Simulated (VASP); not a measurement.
# InAs: GW quasiparticle gap, part 2 of 6

Wanted: how far GW moves the Kohn-Sham levels of InAs. The cell is of the zinc-blende type, one of the forms listed for this formula. The start is a cell from a database of measured crystal structures.

VASP 6.6.1, plane waves and PAW; the level of theory is named at each step.

So far. Step 2 (Ground state): Of the bands kept, 1 crosses the Fermi level on this path. Step 3 (Orbitals for a start with a gap): The run ends at a pressure of 4.20 GPa.

The database entry behind the starting cell differs from later determinations by our own check (about 0.4 % short), so it need not match the best structure at ambient conditions.

### 4. A start with a gap

This step: HSE06; plane waves and PAW (In_d_GW, As_GW) (VASP 6.6.1).

The start has no gap on this mesh, and GW would treat it as a metal, so HSE06 supplies the orbitals. EDIFF is tight for accurate orbitals, and a narrow smearing avoids fractional occupations.

The input, INCAR:

```
SYSTEM = InAs
PREC = Accurate
ENCUT = 300
EDIFF = 1E-08
NELM = 100
ISMEAR = 0
SIGMA = 0.01
LREAL = .FALSE.
ALGO = Normal
LHFCALC = .TRUE.
AEXX = 0.25
GGA = PE
HFSCREEN = 0.2
LASPH = .TRUE.
NBANDS = 15
PRECFOCK = Fast
LORBIT = 11
LWAVE = .TRUE.
LCHARG = .FALSE.
KPAR = 4
```

The input, POSCAR:

```
InAs
1.0
    0.0000000000      3.0180000000      3.0180000000
    3.0180000000      0.0000000000      3.0180000000
    3.0180000000      3.0180000000      0.0000000000
In As
1 1
Direct
    0.0000000000      0.0000000000      0.0000000000
    0.7500000000      0.7500000000      0.7500000000
```

The input, KPOINTS:

```
Automatic mesh
0
Gamma
6 6 6
0 0 0
```

PAW data sets: In_d_GW and As_GW (PBE family, release 64).

The WAVECAR or CHGCAR of an earlier step is read.

Launch:

```bash
$ mpirun -np 4 vasp_std
```

The log of the run:

```text
[banner, memory and clock lines left out]
running    4 mpi-ranks, on    1 nodes
 distrk:  each k-point on    1 cores,    4 groups
 distr:  one band on    1 cores,    1 groups

 POSCAR found type information on POSCAR InAs
 POSCAR found :  2 types and       2 ions
 LDA part: xc-table for (Slater+PW92), standard interpolation
 found WAVECAR, reading the header
 POSCAR, INCAR and KPOINTS ok, starting setup
 FFT: planning ... GRIDC
 FFT: planning ... GRID_SOFT
 FFT: planning ... GRID
 reading WAVECAR
 the WAVECAR file was read successfully
 initial charge from wavefunction
 entering main loop
       N       E                     dE             d eps       ncg     rms          rms(c)
DAV:   1    -0.914179509351E+01   -0.91418E+01   -0.31910E-01   720   0.156E+01    0.602E-01
DAV:   2    -0.914788470219E+01   -0.60896E-02   -0.23677E-02   832   0.269E+00    0.529E-01
DAV:   3    -0.914707919540E+01    0.80551E-03   -0.16023E-03   788   0.139E+00    0.300E-01
DAV:   4    -0.914680129676E+01    0.27790E-03   -0.24355E-04   714   0.457E-01    0.170E-01
DAV:   5    -0.914673124913E+01    0.70048E-04   -0.66676E-05   686   0.178E-01    0.994E-02
DAV:   6    -0.914670933962E+01    0.21910E-04   -0.11346E-05   739   0.753E-02    0.597E-02
DAV:   7    -0.914670099916E+01    0.83405E-05   -0.28938E-06   772   0.335E-02    0.360E-02
DAV:   8    -0.914669804526E+01    0.29539E-05   -0.12286E-06   787   0.153E-02    0.215E-02
DAV:   9    -0.914669715928E+01    0.88598E-06   -0.46135E-07   827   0.786E-03    0.129E-02
DAV:  10    -0.914669693950E+01    0.21978E-06   -0.16164E-07   829   0.459E-03    0.782E-03
DAV:  11    -0.914669683766E+01    0.10185E-06   -0.58406E-08   790   0.290E-03    0.471E-03
DAV:  12    -0.914669682472E+01    0.12933E-07   -0.21961E-08   677   0.187E-03    0.285E-03
DAV:  13    -0.914669683774E+01   -0.13013E-07   -0.74896E-09   492   0.131E-03    0.171E-03
DAV:  14    -0.914669684527E+01   -0.75365E-08   -0.62791E-09   443   0.101E-03
   1 F= -.91466968E+01 E0= -.91466968E+01  d E =-.423571E-35
 writing wavefunctions
```

Wall time 9.6 min (4 MPI ranks of AMD EPYC 7R43, shared host); peak memory 0.81 GiB.

From OUTCAR (step 4):

```text
The static configuration has the point symmetry T_d .

 Found     16 irreducible k-points:

   k-points           NKPTS =     16   k-points in BZ     NKDIM =    216   number of bands    NBANDS=     15

   NELECT =      18.0000    total number of electrons

  exchange ACFDT corr.  =         0.00000000  see jH, gK, PRB 81, 115126

 E-fermi :   3.2216

 k-point     1 :       0.0000    0.0000    0.0000
  band No.  band energies     occupation
    ...
      5     -12.8599      2.00000
      6      -9.9359      2.00000
      7       3.1368      2.00000
      8       3.1368      2.00000
      9       3.1368      2.00000
     10       3.6789      0.00000
     11       7.8172      0.00000
     12       7.8172      0.00000
     13       7.8172      0.00000
     14      11.6042      0.00000
    ...

 k-point     2 :       0.1667    0.0000    0.0000
  band No.  band energies     occupation
    ...
      5     -12.8599      2.00000
      6      -9.6264      2.00000
      7       0.5737      2.00000
      8       2.7984      2.00000
      9       2.7984      2.00000
     10       5.0784      0.00000
     11       8.2452      0.00000
     12       8.2965      0.00000
     13       8.2965      0.00000
     14      12.6164      0.00000
    ...

 POSITION                                       TOTAL-FORCE (eV/Angst)
 -----------------------------------------------------------------------------------
      0.00000      0.00000      0.00000         0.000000      0.000000      0.000000
      4.52700      4.52700      4.52700        -0.000000     -0.000000     -0.000000
 -----------------------------------------------------------------------------------
    total drift:                               -0.000015     -0.000007     -0.000009

  FREE ENERGIE OF THE ION-ELECTRON SYSTEM (eV)
  ---------------------------------------------------
  free  energy   TOTEN  =        -9.1466968453 eV

  energy  without entropy=       -9.1466968453  energy(sigma->0) =       -9.14669685

 total charge
# of ion       s       p       d       f       tot
--------------------------------------------------
    1        0.799   0.685  10.052   0.017  11.553
    2        1.184   1.586   0.023   0.000   2.793
--------------------------------------------------
tot          1.984   2.271  10.074   0.017  14.346

[... 7 parts as in an earlier step ...]

[... 5 further parts left out ...]
```

The gap is read on the k-mesh alone, so it is an upper bound where the band edges lie off the mesh. The PAW data sets were made with PBE, which is usual practice but a small mismatch for other functionals.

This step gave:

| Quantity | Value |
| --- | --- |
| free energy (TOTEN) | -9.147 eV |
| Fermi energy | 3.222 eV |
| gap on the k-mesh | 0.5421 eV |
| least direct gap on the k-mesh | 0.5421 eV |

### 5. Empty bands

ALGO = Exact makes the empty bands from the converged ground state in one step. LOPTICS writes the k-derivatives of the orbitals (WAVEDER), which give the long-wavelength limit of the screening.

The input, INCAR:

```
SYSTEM = InAs
PREC = Accurate
ENCUT = 300
ISMEAR = 0
SIGMA = 0.01
LREAL = .FALSE.
LHFCALC = .TRUE.
AEXX = 0.25
GGA = PE
HFSCREEN = 0.2
LASPH = .TRUE.
NBANDS = 304
PRECFOCK = Fast
ALGO = Exact
NELM = 1
LWAVE = .TRUE.
LCHARG = .FALSE.
LOPTICS = .TRUE.
NEDOS = 1000
CSHIFT = 0.1
```

POSCAR is that of step 4.

KPOINTS is that of step 4.

The run starts from files that an earlier step left in the folder.

Launch:

```bash
$ mpirun -np 4 vasp_std
```

The log of the run:

```text
[banner, memory and clock lines left out]
running    4 mpi-ranks, on    1 nodes
 distrk:  each k-point on    4 cores,    1 groups
 distr:  one band on    1 cores,    4 groups

 POSCAR found type information on POSCAR InAs
 POSCAR found :  2 types and       2 ions
 LDA part: xc-table for (Slater+PW92), standard interpolation
 found WAVECAR, reading the header
  number of bands has changed, file:    15 present:   304
  trying to continue reading WAVECAR, but it might fail
 POSCAR, INCAR and KPOINTS ok, starting setup
 FFT: planning ... GRIDC
 FFT: planning ... GRID_SOFT
 FFT: planning ... GRID
 reading WAVECAR
 random initialization beyond band           15
 the WAVECAR file was read successfully
 initial charge from wavefunction
 entering main loop
       N       E                     dE             d eps       ncg     rms          rms(c)
DIA:   1    -0.914669686160E+01   -0.91467E+01    0.00000E+00     0   0.000E+00
   1 F= -.91466969E+01 E0= -.91466969E+01  d E =-.280238E-19
 writing wavefunctions
 optical routines
 imaginary and real dielectric function
 recalculating local potential from charge density
 direction            1
 direction            2
 direction            3
```

It took 25 min on 4 MPI ranks; peak memory 1.1 GiB; 1.7 h of CPU time.

Parts of OUTCAR (step 5):

```text
   k-points           NKPTS =     16   k-points in BZ     NKDIM =    216   number of bands    NBANDS=    304

   NELECT =      18.0000    total number of electrons

 E-fermi :   3.1964

 k-point     1 :       0.0000    0.0000    0.0000
  band No.  band energies     occupation
    ...
      5     -12.8600      2.00000
      6      -9.9359      2.00000
      7       3.1368      2.00000
      8       3.1368      2.00000
      9       3.1368      2.00000
     10       3.6789      0.00000
     11       7.8172      0.00000
     12       7.8172      0.00000
     13       7.8172      0.00000
     14      11.6042      0.00000
    ...

 POSITION                                       TOTAL-FORCE (eV/Angst)
 -----------------------------------------------------------------------------------
      0.00000      0.00000      0.00000        -0.000000     -0.000000     -0.000000
      4.52700      4.52700      4.52700         0.000000      0.000000      0.000000
 -----------------------------------------------------------------------------------
    total drift:                               -0.000018     -0.000015     -0.000012

  FREE ENERGIE OF THE ION-ELECTRON SYSTEM (eV)
  ---------------------------------------------------
  free  energy   TOTEN  =        -9.1466968616 eV

  energy  without entropy=       -9.1466968616  energy(sigma->0) =       -9.14669686

 plasma frequency squared (from intraband transitions) (eV^2)
  --------------------------------------------------------------------------------------
       0.000       0.000       0.000
      -0.000       0.000       0.000
       0.000      -0.000       0.000

[... 8 parts as in an earlier step ...]

[... 8 further parts left out ...]
```

WAVECAR now holds 304 bands for 18 electrons. Its independent-particle dielectric tensor has xx, yy, zz = 41.4, 41.4, 41.4 on this mesh, which isn't tested for convergence in mesh or bands and lacks local fields. A value this large is set by the few k points at the smallest gap, and it enters the screening of any GW step.

(Continued in part 3 of 6.)

[Lines on the potential files, build, host, timing and source positions are cut from VASP's logs without a mark.]

[Logs are printed without paths, hosts, clocks, repeated set-up lines and the standing remarks that a program may print on its own settings, such as how far it seeks lower states.]

[Hosts, paths, dates, database ids (printed as entryN), source tags and the programs' standing remarks are cut or masked in the printed files.]

[Pressures printed for these runs are not shown converged in the cutoff: they can be off by several GPa and have the wrong sign.]

[In band tables of VASP the shares of atoms and orbitals are scaled to a sum of 1 inside the atoms' spheres.]
